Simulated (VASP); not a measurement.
## Sn2Pb: energy above the fitted minimum against volume, fitted and tested on a withheld row

System: Sn2Pb, 1 Pb and 2 Sn in the cell, space group P-3m1. It takes the structure of COD entry 8102994, BaSn2 (space group 164 there), with some of its atoms replaced by other elements, volume scaled by an estimate. From the study “Sn2Pb with vdW-DF-cx: from relaxation to properties”.

Method: Birch-Murnaghan fit, vdW-DF-cx; plane waves and PAW; invented cell (VASP 6.6.1). The k-sampling is coarse for a metal, so the Fermi level, pressures and the shape of the cell carry errors. Modes at Γ alone can't show that the crystal is stable at other wave vectors. All values are for a static lattice at zero temperature.

Results; the value marked ? is withheld:

```
volume (Å³/atom)  energy above the fitted minimum (eV/atom)
          27.999                                    0.01955
          28.595                                    0.00857
          29.191                                    0.00221
          29.787                                    0.00002
          30.382                                          ?
          30.978                                    0.00619
          31.574                                    0.01382
```

Q: Fit the rows given and predict the energy above the fitted minimum at volume = 30.382 Å³/atom.

**Law.** Energy against volume follows the Birch–Murnaghan form, which is a polynomial in the Eulerian strain: third order, a cubic in t = (V/29.787)^(−2/3) − 1. In symbols, E = c0 + c1 t + c2 t² + c3 t³, with energy above the fitted minimum in eV/atom.

**Fit.** Least squares on 6 rows gives c0 = 1.2077e-5, c1 = 0.0226216, c2 = 10.2797 and c3 = 4.5294.

```
volume (Å³/atom)          t  computed       fit  computed − fit
          27.999   0.042132   0.01955  0.019552       -0.000002
          28.595   0.027601   0.00857  0.008563        0.000007
          29.191   0.013566   0.00221  0.002222       -0.000012
          29.787          0   0.00002  0.000012        0.000008
          30.978  -0.025798   0.00619  0.006192       -0.000002
          31.574  -0.038097   0.01382  0.013819        0.000001
```

The slope vanishes at t = -0.001101, so the minimum lies at V = 29.787 × (1 + t)^(−3/2) = 29.84 Å³/atom. There B = V d²E/dV² = (4/9)(1 + t)² (d²E/dt²) / V = 48.9 GPa.

**Prediction.** At volume = 30.382 Å³/atom, t = -0.013099, so the law predicts 0.001469 eV/atom. The computed value is 0.00148 eV/atom, 0.000011 above the prediction. The row lies between fitted rows, so this is an interpolation. The miss is 1.6 times the rms residual of the fit, 0.000007.

Measured cost of this study's runs, whether or not they are used above (VASP, vdW-DF-cx, Sn2Pb, 3 atoms, cutoff 400 eV), all on 1 MPI rank of Intel Xeon 6975P-C (Granite Rapids), shared host:

| run | k-mesh | runs | wall time |
| --- | --- | --- | --- |
| cell relaxation | 5×5×4 | 1 | 2.4 min |
| cell relaxation | 6×6×5 | 2 | 63 s to 3.1 min each |
| SCF | 6×6×5 | 8 | 40 to 42 s each |
| SCF and bands | 6×6×5 | 1 | 1.9 min |
| SCF and DOS | 9×9×7 | 1 | 80 s |

[Lines on the potential files, build, host, timing and source positions are cut from VASP's logs without a mark.]

[Logs are printed without paths, hosts, clocks, repeated set-up lines and the standing remarks that a program may print on its own settings, such as how far it seeks lower states.]

[Hosts, paths, dates, database ids (printed as entryN), source tags and the programs' standing remarks are cut or masked in the printed files.]

[A measured line is paired with the nearest computed mode of its activity, which favours agreement.]

[In band tables of VASP the shares of atoms and orbitals are scaled to a sum of 1 inside the atoms' spheres.]
